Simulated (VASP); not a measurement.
# BW2 (I4/mcm) in VASP: a series of runs

Runs on BW2. Level: PBEsol. Tasks: single point.

Everything below comes from runs of VASP 6.6.1. Logs are shortened: lines on timing, memory, paths and dates and some standing lists are left out, and cuts for length are marked.

### Step 1. The cell of the first run

It takes space group I4/mcm (No. 140, tetragonal). Conventional cell: a = 5.448 Å, b = 5.448 Å, c = 4.905 Å, α = 90.00°, β = 90.00°, γ = 90.00°. Within 3.1 Å of B (site symmetry 422) lie 8 W at 2.37 Å and 2 B at 2.45 Å. W (site symmetry m2m) has 4 B at 2.37 Å and 11 W at 2.62 to 3.07 Å within 3.1 Å.

### Step 2. Single point, PBEsol (12.13 Å³/atom)

INCAR

```
SYSTEM = BW2
PREC = Accurate
ENCUT = 500
EDIFF = 1E-6
ISMEAR = 0
SIGMA = 0.15
LREAL = .False.
LASPH = .True.
NELM = 120
ALGO = Normal
ISIF = 2
LWAVE = .False.
LCHARG = .False.
GGA = PS
NBANDS = 40
GGA_COMPAT = .False.
```

KPOINTS

```
regular mesh
0
Gamma
  12 12 12
  0 0 0
```

POSCAR

```
BW2
1.0
   -2.7240445429      2.7240445429      2.4527297064
    2.7240445429     -2.7240445429      2.4527297064
    2.7240445429      2.7240445429     -2.4527297064
B W
2 4
Direct
    0.2500000000      0.2500000000      0.0000000000
    0.7500000000      0.7500000000      0.0000000000
    0.6699250788      0.1699250788      0.8398501576
    0.1699250788      0.3300749212      0.5000000000
    0.3300749212      0.8300749212      0.1601498424
    0.8300749212      0.6699250788      0.5000000000
```

Potentials or basis: VASP PAW PBE potentials, release 64 (B, W_sv).

Run with:

```sh
$ cat potpaw_PBE.64/B/POTCAR potpaw_PBE.64/W_sv/POTCAR > POTCAR
$ mpirun -np 1 vasp_std > vasp.out
```

OUTCAR:

```text
SYSTEM = BW2
   PREC = Accurate
   ENCUT = 500
   EDIFF = 1E-6
   ISMEAR = 0
   LREAL = .False.
   LASPH = .True.
   NELM = 120
   ISIF = 2
   GGA = PS

 ion  position               nearest neighbor table
   1  0.250  0.250  0.000-   6 2.37   5 2.37   3 2.37   4 2.37   5 2.37   4 2.37   6 2.37   3 2.37

   2  0.750  0.750  0.000-   5 2.37   4 2.37   3 2.37   5 2.37   6 2.37   6 2.37   3 2.37   4 2.37

   3  0.670  0.170  0.840-   1 2.37   2 2.37   1 2.37   2 2.37   5 2.62   5 2.75   5 2.75   4 2.86
                             6 2.86   6 2.86   4 2.86   4 3.07   6 3.07   6 3.07   4 3.07
   4  0.170  0.330  0.500-   2 2.37   1 2.37   1 2.37   2 2.37   6 2.62   6 2.75   6 2.75   5 2.86
                             5 2.86   3 2.86   3 2.86   3 3.07   5 3.07   5 3.07   3 3.07
   5  0.330  0.830  0.160-   1 2.37   2 2.37   1 2.37   2 2.37   3 2.62   3 2.75   3 2.75   4 2.86
                             6 2.86   6 2.86   4 2.86   6 3.07   4 3.07   4 3.07   6 3.07
   6  0.830  0.670  0.500-   1 2.37   2 2.37   2 2.37   1 2.37   4 2.62   4 2.75   4 2.75   3 2.86
                             5 2.86   5 2.86   3 2.86   3 3.07   5 3.07   3 3.07   5 3.07

  LATTYP: Found a body centered tetragonal cell.
 ALAT       =     5.4480890858
 C/A-ratio  =     0.9004000000

  Lattice vectors:

 A1 = (  -2.7240445429,   2.7240445429,   2.4527297064)
 A2 = (   2.7240445429,  -2.7240445429,   2.4527297064)
 A3 = (   2.7240445429,   2.7240445429,  -2.4527297064)

Analysis of symmetry for initial positions (statically):
=====================================================================
 Subroutine PRICEL returns:
 Original cell was already a primitive cell.

 Routine SETGRP: Setting up the symmetry group for a
 body centered tetragonal supercell.

 Subroutine GETGRP returns: Found 16 space group operations
 (whereof  8 operations were pure point group operations)
 out of a pool of 16 trial point group operations.

The static configuration has the point symmetry C_4h.
 The point group associated with its full space group is D_4h.

Analysis of symmetry for dynamics (positions and initial velocities):
=====================================================================
 Subroutine PRICEL returns:
 Original cell was already a primitive cell.

 Routine SETGRP: Setting up the symmetry group for a
 body centered tetragonal supercell.

 Subroutine GETGRP returns: Found 16 space group operations
 (whereof  8 operations were pure point group operations)
 out of a pool of 16 trial point group operations.

The dynamic configuration has the point symmetry C_4h.
 The point group associated with its full space group is D_4h.

 Subroutine INISYM returns: Found 16 space group operations
 (whereof  8 operations are pure point group operations),
 and found     1 'primitive' translations

----------------------------------------------------------------------------------------

                                     Primitive cell

  volume of cell :      72.8011

  direct lattice vectors                    reciprocal lattice vectors
    -2.724044543  2.724044543  2.452729706     0.000000000  0.183550596  0.203854505
     2.724044543 -2.724044543  2.452729706     0.183550596  0.000000000  0.203854505
     2.724044543  2.724044543 -2.452729706     0.183550596  0.183550596  0.000000000

  length of vectors
     4.566915847  4.566915847  4.566915847     0.274312742  0.274312742  0.259579743

  position of ions in fractional coordinates (direct lattice)
     0.250000000  0.250000000  0.000000000
     0.750000000  0.750000000  0.000000000
     0.669925079  0.169925079  0.839850158
     0.169925079  0.330074921  0.500000000
     0.330074921  0.830074921  0.160149842
     0.830074921  0.669925079  0.500000000

  ion indices of the primitive-cell ions
   primitive index   ion index
                 1           1
                 2           2
                 3           3
                 4           4
                 5           5
                 6           6

----------------------------------------------------------------------------------------

 KPOINTS: regular mesh

Automatic generation of k-mesh.
 Grid dimensions read from file:
 generate k-points for:   12   12   12

 Generating k-lattice:

  Cartesian coordinates                     Fractional coordinates (reciprocal lattice)
     0.000000000  0.015295883  0.016987875     0.083333333  0.000000000  0.000000000
     0.015295883  0.000000000  0.016987875     0.000000000  0.083333333  0.000000000
     0.015295883  0.015295883  0.000000000     0.000000000  0.000000000  0.083333333

  Length of vectors
     0.022859395  0.022859395  0.021631645

  Shift w.r.t. Gamma in fractional coordinates (k-lattice)
     0.000000000  0.000000000  0.000000000

 Subroutine IBZKPT returns following result:
 ===========================================

 Found    163 irreducible k-points:

 Following reciprocal coordinates:
            Coordinates               Weight
  0.000000  0.000000  0.000000      1.000000
  0.083333 -0.000000  0.000000      8.000000
  0.166667  0.000000  0.000000      8.000000
  0.250000 -0.000000  0.000000      8.000000
  0.333333 -0.000000  0.000000      8.000000
  0.416667 -0.000000  0.000000      8.000000
[... 16 lines left out ...]
  0.500000  0.166667  0.000000     16.000000
 -0.416667  0.166667 -0.000000     16.000000
 [... further k-points ...]
   k-points           NKPTS =    163   k-points in BZ     NKDIM =    163   number of bands    NBANDS=     40
   number of dos      NEDOS =    301   number of ions     NIONS =      6
   total plane-waves  NPLWV =  46656
   dimension x,y,z NGX =    36 NGY =   36 NGZ =   36
   dimension x,y,z NGXF=    72 NGYF=   72 NGZF=   72
   ions per type =               2   4
   NGX,Y,Z   is equivalent  to a cutoff of  13.10, 13.10, 13.10 a.u.
   NGXF,Y,Z  is equivalent  to a cutoff of  26.21, 26.21, 26.21 a.u.
 SYSTEM =  BW2
   PREC   = accura    normal or accurate (medium, high low for compatibility)
   ISTART =      0    job   : 0-new  1-cont  2-samecut
   ICHARG =      2    charge: 1-file 2-atom 10-const
   ISPIN  =      1    spin polarized calculation?
   LNONCOLLINEAR =      F non collinear calculations
   LSORBIT =      F    spin-orbit coupling
   LASPH  =      T    aspherical Exc in radial PAW
   ENCUT  =  500.0 eV  36.75 Ry    6.06 a.u.   8.33  8.33  8.33*2*pi/ulx,y,z
   NELM   =    120;   NELMIN=  2; NELMDL= -5     # of ELM steps
   EDIFF  = 0.1E-05   stopping-criterion for ELM
   LREAL  =      F    real-space projection
   EDIFFG = 0.1E-04   stopping-criterion for IOM
   NSW    =      0    number of steps for IOM
   IBRION =     -1    ionic relax: 0-MD 1-quasi-New 2-CG
   NFREE  =      0    steps in history (QN), initial steepest desc. (CG)
   ISIF   =      2    stress and relaxation
   ISYM   =      2    0-nonsym 1-usesym 2-fastsym
   POTIM  = 0.5000    time-step for ionic-motion
   TEBEG  =    0.0;   TEEND  =   0.0 temperature during run
   PSTRESS=    0.0 pullay stress
   NELECT =      62.0000    total number of electrons
   NUPDOWN=      -1.0000    fix difference up-down
   EMIN   =  10.00;   EMAX   =-10.00  energy-range for DOS
   EFERMI =   0.00;   METHOD = LEGACY
   ISMEAR =     0;   SIGMA  =   0.15  broadening in eV -4-tet -1-fermi 0-gaus
   EFERMI_NEDOS =   21; number of points for ismear=-14 and -15
   IALGO  =     38    algorithm
   IMIX   =      4    mixing-type and parameters
     AMIX     =   0.40;   BMIX     =  1.00
     AMIX_MAG =   1.60;   BMIX_MAG =  1.00
  volume/ion in A,a.u.               =      12.13        81.88
  Fermi-wavevector in a.u.,A,eV,Ry     =   1.551765  2.932411 32.762495  2.407975
  Thomas-Fermi vector in A             =   2.656238
   LORBIT       =      0    0 simple, 1 ext, 2 COOP (PROOUT), +10 PAW based schemes
   GGA     = PS    functional components
   LHFCALC =     F    Hartree Fock is set to
   AEXX    =    0.0000 exact exchange contribution
   IVDW    =     0    specifies the selected vdW correction
   LEPSILON=     F    determine dielectric tensor
   LRPA    =     F    only Hartree local field effects (RPA)
 non-spin polarized calculation
 Gauss-broadening in eV      SIGMA  =   0.15
  energy-cutoff  :      500.00
  volume of cell :       72.80
 maximum number of plane-waves:      1864
 NGX is ok and might be reduce to    36
   NGX = 17   NGY = 17   NGZ = 17

 number of electron      62.0000001 magnetization

 Free energy of the ion-electron system (eV)
  ---------------------------------------------------
  ext. energy  EPLUGINS =         0.00000000
  ---------------------------------------------------
  free energy    TOTEN  =       -70.99522482 eV

  energy without entropy =      -70.96213644  energy(sigma->0) =      -70.97868063

 E-fermi :  11.4832     XC(G=0): -13.8256

 val. band max:       11.4804980274   @ k =  -0.3333   0.3333   0.2500
 cond. band min:      11.4909934339   @ k =  -0.4167   0.4167   0.0000
 fundamental gap:      0.0104954065
 Fermi energy:        11.4832230154

 k-point     1 :       0.0000    0.0000    0.0000
  band No.  band energies     occupation
      1     -62.6428      2.00000
      2     -62.5453      2.00000
      3     -62.4842      2.00000
      4     -62.4842      2.00000
      5     -27.3095      2.00000
      6     -27.1530      2.00000
[... 32 lines left out ...]
     39      16.9602      0.00000
     40      17.2900      0.00000

 k-point     2 :       0.0833   -0.0000    0.0000
  band No.  band energies     occupation
      1     -62.6401      2.00000
      2     -62.5452      2.00000
      3     -62.4860      2.00000
      4     -62.4852      2.00000
      5     -27.3194      2.00000
      6     -27.1806      2.00000
[... 935 lines left out ...]
     39      15.3403      0.00000
     40      15.8394      0.00000

 k-point    24 :      -0.4167    0.1667   -0.0000
  band No.  band energies     occupation
      1     -62.6009      2.00000
      2     -62.5509      2.00000
      3     -62.5119      2.00000
      4     -62.4935      2.00000
      5     -27.3316      2.00000
      6     -27.2918      2.00000
[... 32 lines left out ...]
     39      15.6065      0.00000
     40      16.1592      0.00000

 [... further k-points ...]

------------------------ aborting loop because EDIFF is reached ----------------------------------------

  FORCE on cell =-STRESS in cart. coord.  units (eV):
  Direction    XX          YY          ZZ          XY          YZ          ZX
  --------------------------------------------------------------------------------------
  -------------------------------------------------------------------------------------
  Total        2.6838499      2.6838499     -3.8436121      0.0000000      0.0000000      0.0000000
  in kB       59.0650684     59.0650684    -84.5886409      0.0000000      0.0000000      0.0000000
  external PRESSURE =      11.1804986 kB  Pullay stress =       0.0000000 kB

 VOLUME and BASIS-vectors are now :
 -----------------------------------------------------------------------------
  energy-cutoff  :      500.00
  volume of cell :       72.80
      direct lattice vectors                 reciprocal lattice vectors
    -2.724044543  2.724044543  2.452729706     0.000000000  0.183550596  0.203854505
     2.724044543 -2.724044543  2.452729706     0.183550596  0.000000000  0.203854505
     2.724044543  2.724044543 -2.452729706     0.183550596  0.183550596  0.000000000

 POSITION                                       TOTAL-FORCE (eV/Angst)
 -----------------------------------------------------------------------------------
      0.00000      0.00000      1.22636        -0.000000     -0.000000     -0.000000
      0.00000      0.00000      3.67909         0.000000     -0.000000     -0.000000
      0.92577      3.64981      0.00000         0.161045      0.161045     -0.000000
      1.79828      0.92577      0.00000        -0.161045      0.161045     -0.000000
      1.79828     -0.92577      2.45273        -0.161045     -0.161045      0.000000
      0.92577      1.79828      2.45273         0.161045     -0.161045      0.000000
 -----------------------------------------------------------------------------------
    total drift:                                0.000000      0.000000     -0.000000

  FREE ENERGIE OF THE ION-ELECTRON SYSTEM (eV)
  ---------------------------------------------------
  free  energy   TOTEN  =       -70.9952248236 eV

  energy  without entropy=      -70.9621364426  energy(sigma->0) =      -70.97868063
```

Wall time 9.7 min (1 thread of Oxide Virtual Turin-like, shared host); peak memory 0.41 GiB.

What came out:

```
Free energy            : -70.9952 eV
Pressure               : 1.1 GPa
Largest force          : 0.228 eV/Å
Band gap on the k mesh : zero (bands 31 and 32 overlap by 0.96 eV)
```

Forces on the atoms (eV/Å):
```
B    0.000  0.000  0.000
B    0.000  0.000  0.000
W    0.161  0.161  0.000
W   -0.161  0.161  0.000
W   -0.161 -0.161  0.000
W    0.161 -0.161  0.000
```

Levels at points of the mesh, in eV from the Fermi level:
```tsv
k point	band 27	band 28	band 29	band 30	band 31	band 32	band 33	band 34	band 35	band 36
(0.00, 0.00, 0.00)	-3.32	-2.57	-2.11	-1.11	-0.16	1.17	1.17	1.61	2.51	2.51
(0.50, 0.00, 0.00)	-2.76	-2.76	-1.71	-1.71	0.27	0.27	1.95	1.95	2.49	2.49
(0.50, 0.50, 0.00)	-3.11	-2.15	-1.52	-0.82	-0.17	0.41	0.46	0.47	2.55	3.57
(0.50, 0.50, 0.50)	-2.17	-1.72	-1.72	-1.71	-1.04	-0.22	-0.22	0.45	0.54	2.48
```

Caveat: the stress differs along the axes, from -8 to 6 GPa; the PAW data sets were made with another functional, which shifts forces and pressure a little; spin-orbit coupling is left out, which moves the levels of the heavy elements.

### Step 3. Single point, PBEsol (12.13 Å³/atom)

INCAR

```
SYSTEM = BW2
  PREC = Accurate
  ENCUT = 500
  EDIFF = 1E-6
  ISMEAR = 0
  SIGMA = 0.15
  LREAL = .FALSE.
  LASPH = .TRUE.
  NELM = 120
  ALGO = Normal
  ISIF = 2
  LWAVE = .FALSE.
  LCHARG = .FALSE.
  GGA = PS
  NBANDS = 40
  GGA_COMPAT = .FALSE.
```

KPOINTS

```
Automatic mesh
0
G
  12 12 12
  0 0 0
```

Changes to POSCAR since step 2:

```diff
@@ -2,5 +2,5 @@
 1.0
-   -2.7240445429      2.7240445429      2.4527297064
-    2.7240445429     -2.7240445429      2.4527297064
-    2.7240445429      2.7240445429     -2.4527297064
+   -2.8430487481      2.8430487481      2.2516946085
+    2.8430487481     -2.8430487481      2.2516946085
+    2.8430487481      2.8430487481     -2.2516946085
 B W
```

Potentials or basis: VASP PAW PBE potentials, release 64 (B, W_sv).

Run with:

```sh
$ cat potpaw_PBE.64/B/POTCAR potpaw_PBE.64/W_sv/POTCAR > POTCAR
$ mpirun -np 1 vasp_std > vasp.out
```

It took 9.8 min on 1 thread of Oxide Virtual Turin-like, shared host; peak memory 0.41 GiB.

It converged, with:

* Free energy: -70.7926 eV
* Pressure: 2.3 GPa
* Largest force: 0.395 eV/Å
* Band gap on the k mesh: zero (bands 31 and 32 overlap by 1.38 eV)

Forces in eV/Å, atoms in the order of the input:
```
B    0.000  0.000  0.000
B    0.000  0.000  0.000
W   -0.279 -0.279  0.000
W    0.279 -0.279  0.000
W    0.279  0.279  0.000
W   -0.279  0.279  0.000
```

Stress tensor (GPa, compression positive):
```
-6.12  0.00  0.00
 0.00 -6.12  0.00
 0.00  0.00 19.28
```

Levels at points of the mesh, in eV from the Fermi level:
```tsv
k point	band 28	band 29	band 30	band 31	band 32	band 33	band 34	band 35
(0.00, 0.00, 0.00)	-2.85	-1.26	-0.67	0.25	0.25	0.35	1.13	2.34
(0.50, 0.00, 0.00)	-3.01	-1.71	-1.71	0.38	0.38	1.94	1.94	2.26
(0.50, 0.50, 0.00)	-2.24	-1.00	-0.92	-0.02	0.15	0.36	1.07	3.23
(0.50, 0.50, 0.50)	-2.30	-2.13	-1.65	-1.23	-0.04	0.41	0.41	2.70
```

Caveat: the stress differs along the axes, from -6 to 19 GPa; the PAW data sets were made with another functional, which shifts forces and pressure a little; spin-orbit coupling is left out, which moves the levels of the heavy elements.

### Step 4. Single point, PBEsol (12.13 Å³/atom)

INCAR

```
SYSTEM = BW2
PREC = Accurate ; ENCUT = 500
EDIFF = 1E-6 ; ISMEAR = 0
SIGMA = 0.15 ; LREAL = .False.
LASPH = .True. ; NELM = 120
ALGO = Normal ; ISIF = 2
LWAVE = .False. ; LCHARG = .False.
GGA = PS ; NBANDS = 40
GGA_COMPAT = .False.
```

KPOINTS

```
regular mesh
0
Gamma
  12 12 12
  0 0 0
```

Changes to POSCAR since step 3:

```diff
@@ -2,5 +2,5 @@
 1.0
-   -2.8430487481      2.8430487481      2.2516946085
-    2.8430487481     -2.8430487481      2.2516946085
-    2.8430487481      2.8430487481     -2.2516946085
+   -2.8128311623      2.8128311623      2.3003333246
+    2.8128311623     -2.8128311623      2.3003333246
+    2.8128311623      2.8128311623     -2.3003333246
 B W
```

Run with:

```sh
$ cat potpaw_PBE.64/B/POTCAR potpaw_PBE.64/W_sv/POTCAR > POTCAR
$ mpirun -np 1 vasp_std > vasp.out
```

It took 10 min on 1 thread of Oxide Virtual Turin-like, shared host; peak memory 0.41 GiB.

Results (log left out):

- Free energy: -70.9919 eV
- Pressure: 1.4 GPa
- Largest force: 0.210 eV/Å
- Band gap on the k mesh: zero (bands 31 and 32 overlap by 1.23 eV)

Forces in eV/Å, atoms in the order of the input:
```
B    0.000  0.000  0.000
B    0.000  0.000  0.000
W   -0.149 -0.149  0.000
W    0.149 -0.149  0.000
W    0.149  0.149  0.000
W   -0.149  0.149  0.000
```

Stress tensor (GPa, compression positive):
```
-3.78  0.00  0.00
 0.00 -3.78  0.00
 0.00  0.00 11.72
```

Levels at points of the mesh, in eV from the Fermi level:
| k point | band 28 | band 29 | band 30 | band 31 | band 32 | band 33 | band 34 | band 35 |
| --- | --- | --- | --- | --- | --- | --- | --- | --- |
| (0.00, 0.00, 0.00) | -2.91 | -1.22 | -1.04 | 0.21 | 0.48 | 0.48 | 1.25 | 2.39 |
| (0.50, 0.00, 0.00) | -3.03 | -1.72 | -1.72 | 0.34 | 0.34 | 1.99 | 1.99 | 2.38 |
| (0.50, 0.50, 0.00) | -2.39 | -1.06 | -0.80 | -0.25 | 0.23 | 0.35 | 0.92 | 3.08 |
| (0.50, 0.50, 0.50) | -2.14 | -2.01 | -1.77 | -1.18 | 0.07 | 0.25 | 0.25 | 2.17 |

Caveat: the stress differs along the axes, from -4 to 12 GPa; the PAW data sets were made with another functional, which shifts forces and pressure a little; spin-orbit coupling is left out, which moves the levels of the heavy elements.

### Step 5. Summary

```csv
cell,gap on the mesh (eV),pressure (GPa),largest force (eV/Å)
"a = 4.567 Å, angles 106.8, 106.8, 115.0°, 6 atoms",none,1.1,0.23
"a = 4.608 Å, angles 103.8, 103.8, 121.5°, 6 atoms",none,2.3,0.39
"a = 4.595 Å, angles 104.5, 104.5, 119.9°, 6 atoms",none,1.4,0.21
```

Alike in all rows: task single point; level PBEsol; potentials or basis VASP PAW PBE potentials, release 64 (B, W_sv); no spin polarisation; k mesh 12 × 12 × 12; cutoff (eV) 500; smearing gaussian 0.15 eV.

Caveats: the PAW data sets were made with another functional, which shifts forces and pressure a little; spin-orbit coupling is left out, which moves the levels of the heavy elements; the stress differs along the axes, from -8 to 6 GPa (at least some runs); the stress differs along the axes, from -6 to 19 GPa (at least some runs); the stress differs along the axes, from -4 to 12 GPa (at least some runs).

Total energies depend on the potentials used, so only differences within one code and one set of settings carry meaning.
